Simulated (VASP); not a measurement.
# CeAg (Pm-3m) in VASP: single point with PBEsol

Aim: the single point of CeAg with PBEsol.

All numbers are computed with VASP 6.6.1; they aren't measurements. Logs are shortened: lines on timing, memory, paths and dates and some standing lists are left out, and cuts for length are marked.

## Step 1: The cell of the first run

It takes space group Pm-3m (No. 221, cubic). Conventional cell: a = 3.640 Å, b = 3.640 Å, c = 3.640 Å, α = 90.00°, β = 90.00°, γ = 90.00°. Within 4.1 Å of Ag (site symmetry m-3m) lie 8 Ce at 3.15 Å and 6 Ag at 3.64 Å. Within 4.1 Å of Ce (site symmetry m-3m) lie 8 Ag at 3.15 Å and 6 Ce at 3.64 Å.

## Step 2: Single point, PBEsol

INCAR

```
SYSTEM = CeAg
PREC = Accurate ; ENCUT = 500
EDIFF = 1E-6 ; ISMEAR = -1
SIGMA = 0.0241 ; LREAL = .FALSE.
LASPH = .TRUE. ; NELM = 200
ALGO = Normal ; ISIF = 2
LWAVE = .FALSE. ; LCHARG = .TRUE.
GGA = PS ; LELF = .TRUE.
LVHAR = .TRUE. ; NBANDS = 18
GGA_COMPAT = .FALSE. ; LMAXMIX = 6
```

KPOINTS

```
regular mesh
0
G
  5 5 5
  0 0 0
```

POSCAR

```
CeAg
1.0
    3.6395656677      0.0000000000      0.0000000000
    0.0000000000      3.6395656677      0.0000000000
    0.0000000000      0.0000000000      3.6395656677
Ag Ce
1 1
Direct
    0.0000000000      0.0000000000      0.0000000000
    0.5000000000      0.5000000000      0.5000000000
```

Potentials or basis: VASP PAW PBE potentials, release 64 (Ag, Ce).

On the command line:

```bash
> cat potpaw_PBE.64/Ag/POTCAR potpaw_PBE.64/Ce/POTCAR > POTCAR
> mpirun -np 1 vasp_std > vasp.out
```

OUTCAR:

```text
SYSTEM = CeAg
   PREC = Accurate
   ENCUT = 500
   EDIFF = 1E-6
   ISMEAR = -1
   LREAL = .FALSE.
   LASPH = .TRUE.
   NELM = 200
   ISIF = 2
   GGA = PS

 ion  position               nearest neighbor table
   1  0.000  0.000  0.000-   2 3.15   2 3.15   2 3.15   2 3.15   2 3.15   2 3.15   2 3.15   2 3.15

   2  0.500  0.500  0.500-   1 3.15   1 3.15   1 3.15   1 3.15   1 3.15   1 3.15   1 3.15   1 3.15

  LATTYP: Found a simple cubic cell.
 ALAT       =     3.6395656677

  Lattice vectors:

 A1 = (   3.6395656677,   0.0000000000,   0.0000000000)
 A2 = (   0.0000000000,   3.6395656677,   0.0000000000)
 A3 = (   0.0000000000,   0.0000000000,   3.6395656677)

Analysis of symmetry for initial positions (statically):
=====================================================================
 Subroutine PRICEL returns:
 Original cell was already a primitive cell.

 Routine SETGRP: Setting up the symmetry group for a
 simple cubic supercell.

 Subroutine GETGRP returns: Found 48 space group operations
 (whereof 48 operations were pure point group operations)
 out of a pool of 48 trial point group operations.

The static configuration has the point symmetry O_h .

Analysis of symmetry for dynamics (positions and initial velocities):
=====================================================================
 Subroutine PRICEL returns:
 Original cell was already a primitive cell.

 Routine SETGRP: Setting up the symmetry group for a
 simple cubic supercell.

 Subroutine GETGRP returns: Found 48 space group operations
 (whereof 48 operations were pure point group operations)
 out of a pool of 48 trial point group operations.

The dynamic configuration has the point symmetry O_h .

 Subroutine INISYM returns: Found 48 space group operations
 (whereof 48 operations are pure point group operations),
 and found     1 'primitive' translations

----------------------------------------------------------------------------------------

                                     Primitive cell

  volume of cell :      48.2113

  direct lattice vectors                    reciprocal lattice vectors
     3.639565668  0.000000000  0.000000000     0.274758059  0.000000000  0.000000000
     0.000000000  3.639565668  0.000000000     0.000000000  0.274758059  0.000000000
     0.000000000  0.000000000  3.639565668     0.000000000  0.000000000  0.274758059

  length of vectors
     3.639565668  3.639565668  3.639565668     0.274758059  0.274758059  0.274758059

  position of ions in fractional coordinates (direct lattice)
     0.000000000  0.000000000  0.000000000
     0.500000000  0.500000000  0.500000000

  ion indices of the primitive-cell ions
   primitive index   ion index
                 1           1
                 2           2

----------------------------------------------------------------------------------------

 KPOINTS: regular mesh

Automatic generation of k-mesh.
 Grid dimensions read from file:
 generate k-points for:    5    5    5

 Generating k-lattice:

  Cartesian coordinates                     Fractional coordinates (reciprocal lattice)
     0.054951612  0.000000000  0.000000000     0.200000000  0.000000000  0.000000000
     0.000000000  0.054951612  0.000000000     0.000000000  0.200000000  0.000000000
     0.000000000  0.000000000  0.054951612     0.000000000  0.000000000  0.200000000

  Length of vectors
     0.054951612  0.054951612  0.054951612

  Shift w.r.t. Gamma in fractional coordinates (k-lattice)
     0.000000000  0.000000000  0.000000000

 Subroutine IBZKPT returns following result:
 ===========================================

 Found     10 irreducible k-points:

 Following reciprocal coordinates:
            Coordinates               Weight
  0.000000  0.000000  0.000000      1.000000
  0.200000  0.000000  0.000000      6.000000
  0.400000  0.000000  0.000000      6.000000
  0.200000  0.200000  0.000000     12.000000
  0.400000  0.200000  0.000000     24.000000
  0.400000  0.400000  0.000000     12.000000
  0.200000  0.200000  0.200000      8.000000
  0.400000  0.200000  0.200000     24.000000
  0.400000  0.400000  0.200000     24.000000
  0.400000  0.400000  0.400000      8.000000
   k-points           NKPTS =     10   k-points in BZ     NKDIM =     10   number of bands    NBANDS=     18
   number of dos      NEDOS =    301   number of ions     NIONS =      2
   total plane-waves  NPLWV =  21952
   dimension x,y,z NGX =    28 NGY =   28 NGZ =   28
   dimension x,y,z NGXF=    56 NGYF=   56 NGZF=   56
   ions per type =               1   1
   NGX,Y,Z   is equivalent  to a cutoff of  12.79, 12.79, 12.79 a.u.
   NGXF,Y,Z  is equivalent  to a cutoff of  25.58, 25.58, 25.58 a.u.
 SYSTEM =  CeAg
   PREC   = accura    normal or accurate (medium, high low for compatibility)
   ISTART =      0    job   : 0-new  1-cont  2-samecut
   ICHARG =      2    charge: 1-file 2-atom 10-const
   ISPIN  =      1    spin polarized calculation?
   LNONCOLLINEAR =      F non collinear calculations
   LSORBIT =      F    spin-orbit coupling
   LASPH  =      T    aspherical Exc in radial PAW
   ENCUT  =  500.0 eV  36.75 Ry    6.06 a.u.   6.64  6.64  6.64*2*pi/ulx,y,z
   NELM   =    200;   NELMIN=  2; NELMDL= -5     # of ELM steps
   EDIFF  = 0.1E-05   stopping-criterion for ELM
   LREAL  =      F    real-space projection
   EDIFFG = 0.1E-04   stopping-criterion for IOM
   NSW    =      0    number of steps for IOM
   IBRION =     -1    ionic relax: 0-MD 1-quasi-New 2-CG
   NFREE  =      0    steps in history (QN), initial steepest desc. (CG)
   ISIF   =      2    stress and relaxation
   ISYM   =      2    0-nonsym 1-usesym 2-fastsym
   POTIM  = 0.5000    time-step for ionic-motion
   TEBEG  =    0.0;   TEEND  =   0.0 temperature during run
   PSTRESS=    0.0 pullay stress
   NELECT =      23.0000    total number of electrons
   NUPDOWN=      -1.0000    fix difference up-down
   EMIN   =  10.00;   EMAX   =-10.00  energy-range for DOS
   EFERMI =   0.00;   METHOD = LEGACY
   ISMEAR =    -1;   SIGMA  =   0.02  broadening in eV -4-tet -1-fermi 0-gaus
   EFERMI_NEDOS =   21; number of points for ismear=-14 and -15
   IALGO  =     38    algorithm
   IMIX   =      4    mixing-type and parameters
     AMIX     =   0.40;   BMIX     =  1.00
     AMIX_MAG =   1.60;   BMIX_MAG =  1.00
  volume/ion in A,a.u.               =      24.11       162.67
  Fermi-wavevector in a.u.,A,eV,Ry     =   1.279189  2.417316 22.263529  1.636323
  Thomas-Fermi vector in A             =   2.411688
   LORBIT       =      0    0 simple, 1 ext, 2 COOP (PROOUT), +10 PAW based schemes
   GGA     = PS    functional components
   LHFCALC =     F    Hartree Fock is set to
   AEXX    =    0.0000 exact exchange contribution
   IVDW    =     0    specifies the selected vdW correction
   LEPSILON=     F    determine dielectric tensor
   LRPA    =     F    only Hartree local field effects (RPA)
 non-spin polarized calculation
  energy-cutoff  :      500.00
  volume of cell :       48.21
 maximum number of plane-waves:      1237
 NGX is ok and might be reduce to    28
   NGX = 13   NGY = 13   NGZ = 13

 number of electron      23.0000009 magnetization

 Free energy of the ion-electron system (eV)
  ---------------------------------------------------
  ext. energy  EPLUGINS =         0.00000000
  ---------------------------------------------------
  free energy    TOTEN  =        -9.80008381 eV

  energy without entropy =       -9.78653115  energy(sigma->0) =       -9.79330748

 E-fermi :   8.1920     XC(G=0): -11.2664

 val. band max:        8.1731910873   @ k =   0.2000   0.2000   0.0000
 cond. band min:       8.2078674107   @ k =   0.2000   0.0000   0.0000
 fundamental gap:      0.0346763234
 Fermi energy:         8.1920183846

 k-point     1 :       0.0000    0.0000    0.0000
  band No.  band energies     occupation
      1     -26.6985      2.00000
      2      -9.1064      2.00000
      3      -9.1064      2.00000
      4      -9.1064      2.00000
      5       2.5348      2.00000
      6       2.5348      2.00000
[... 10 lines left out ...]
     17       8.4466      0.00005
     18       8.4466      0.00005

 k-point     2 :       0.2000    0.0000    0.0000
  band No.  band energies     occupation
      1     -26.6726      2.00000
      2      -9.4391      2.00000
      3      -9.0846      2.00000
      4      -9.0846      2.00000
      5       2.6334      2.00000
      6       2.8263      2.00000
[... 10 lines left out ...]
     17       8.4896      0.00001
     18       8.6572      0.00000

 k-point     3 :       0.4000    0.0000    0.0000
  band No.  band energies     occupation
      1     -26.6300      2.00000
      2      -9.9274      2.00000
      3      -9.0491      2.00000
      4      -9.0491      2.00000
      5       2.8057      2.00000
      6       3.2884      2.00000
[... 10 lines left out ...]
     17       8.6529      0.00000
     18       8.6556      0.00000

 k-point     4 :       0.2000    0.2000    0.0000
  band No.  band energies     occupation
      1     -26.6474      2.00000
      2      -9.4299      2.00000
      3      -9.3741      2.00000
      4      -9.0584      2.00000
      5       2.7656      2.00000
      6       3.0005      2.00000
[... 10 lines left out ...]
     17       8.5118      0.00000
     18       8.6821      0.00000

 k-point     5 :       0.4000    0.2000    0.0000
  band No.  band energies     occupation
      1     -26.6061      2.00000
      2      -9.8716      2.00000
      3      -9.3408      2.00000
      4      -9.0157      2.00000
      5       2.8474      2.00000
      6       3.0509      2.00000
[... 10 lines left out ...]
     17       8.5859      0.00000
     18       8.7110      0.00000

 k-point     6 :       0.4000    0.4000    0.0000
  band No.  band energies     occupation
      1     -26.5672      2.00000
      2      -9.7872      2.00000
      3      -9.7679      2.00000
      4      -8.9606      2.00000
      5       2.6912      2.00000
      6       2.7796      2.00000
[... 10 lines left out ...]
     17       8.7101      0.00000
     18       8.7841      0.00000

 k-point     7 :       0.2000    0.2000    0.2000
  band No.  band energies     occupation
      1     -26.6228      2.00000
      2      -9.4024      2.00000
      3      -9.3489      2.00000
      4      -9.3489      2.00000
      5       3.0106      2.00000
      6       3.0106      2.00000
[... 10 lines left out ...]
     17       8.6454      0.00000
     18       9.0524      0.00000

 k-point     8 :       0.4000    0.2000    0.2000
  band No.  band energies     occupation
      1     -26.5822      2.00000
      2      -9.8245      2.00000
      3      -9.3095      2.00000
      4      -9.3077      2.00000
      5       2.9598      2.00000
      6       3.0435      2.00000
[... 10 lines left out ...]
     17       8.5911      0.00000
     18       8.8180      0.00000

 k-point     9 :       0.4000    0.4000    0.2000
  band No.  band energies     occupation
      1     -26.5432      2.00000
      2      -9.7525      2.00000
      3      -9.7402      2.00000
      4      -9.2555      2.00000
      5       2.8985      2.00000
      6       3.0107      2.00000
[... 10 lines left out ...]
     17       8.6315      0.00000
     18       8.8271      0.00000

 k-point    10 :       0.4000    0.4000    0.4000
  band No.  band energies     occupation
      1     -26.5040      2.00000
      2      -9.6958      2.00000
      3      -9.6947      2.00000
      4      -9.6947      2.00000
      5       3.0629      2.00000
      6       3.2357      2.00000
[... 10 lines left out ...]
     17       8.6246      0.00000
     18       8.6869      0.00000

------------------------ aborting loop because EDIFF is reached ----------------------------------------

  FORCE on cell =-STRESS in cart. coord.  units (eV):
  Direction    XX          YY          ZZ          XY          YZ          ZX
  --------------------------------------------------------------------------------------
  -------------------------------------------------------------------------------------
  Total       -0.0900892     -0.0900892     -0.0900892      0.0000000      0.0000000     -0.0000000
  in kB       -2.9938817     -2.9938817     -2.9938817      0.0000000      0.0000000     -0.0000000
  external PRESSURE =      -2.9938817 kB  Pullay stress =       0.0000000 kB

 VOLUME and BASIS-vectors are now :
 -----------------------------------------------------------------------------
  energy-cutoff  :      500.00
  volume of cell :       48.21
      direct lattice vectors                 reciprocal lattice vectors
     3.639565668  0.000000000  0.000000000     0.274758059  0.000000000  0.000000000
     0.000000000  3.639565668  0.000000000     0.000000000  0.274758059  0.000000000
     0.000000000  0.000000000  3.639565668     0.000000000  0.000000000  0.274758059

 POSITION                                       TOTAL-FORCE (eV/Angst)
 -----------------------------------------------------------------------------------
      0.00000      0.00000      0.00000         0.000000      0.000000      0.000000
      1.81978      1.81978      1.81978         0.000000      0.000000      0.000000
 -----------------------------------------------------------------------------------
    total drift:                               -0.000000      0.000000      0.000000

  FREE ENERGIE OF THE ION-ELECTRON SYSTEM (eV)
  ---------------------------------------------------
  free  energy   TOTEN  =        -9.8000838143 eV

  energy  without entropy=       -9.7865311481  energy(sigma->0) =       -9.79330748
```

Wall time 19 s (1 thread of Intel Xeon 8481C, shared host); peak memory 0.17 GiB.

Results:

- Free energy: -9.8001 eV
- Pressure: -0.3 GPa
- Band gap on the k mesh: zero (an odd number of electrons rules out a gap without spin polarisation)

Caveat: the PAW data sets were made with another functional, which shifts forces and pressure a little; spin-orbit coupling is left out, which moves the levels of the heavy elements; semilocal functionals describe open f shells poorly, which spoils levels, moments and volumes.

The gap in the log of VASP goes by the Fermi energy; the results here count the filled bands.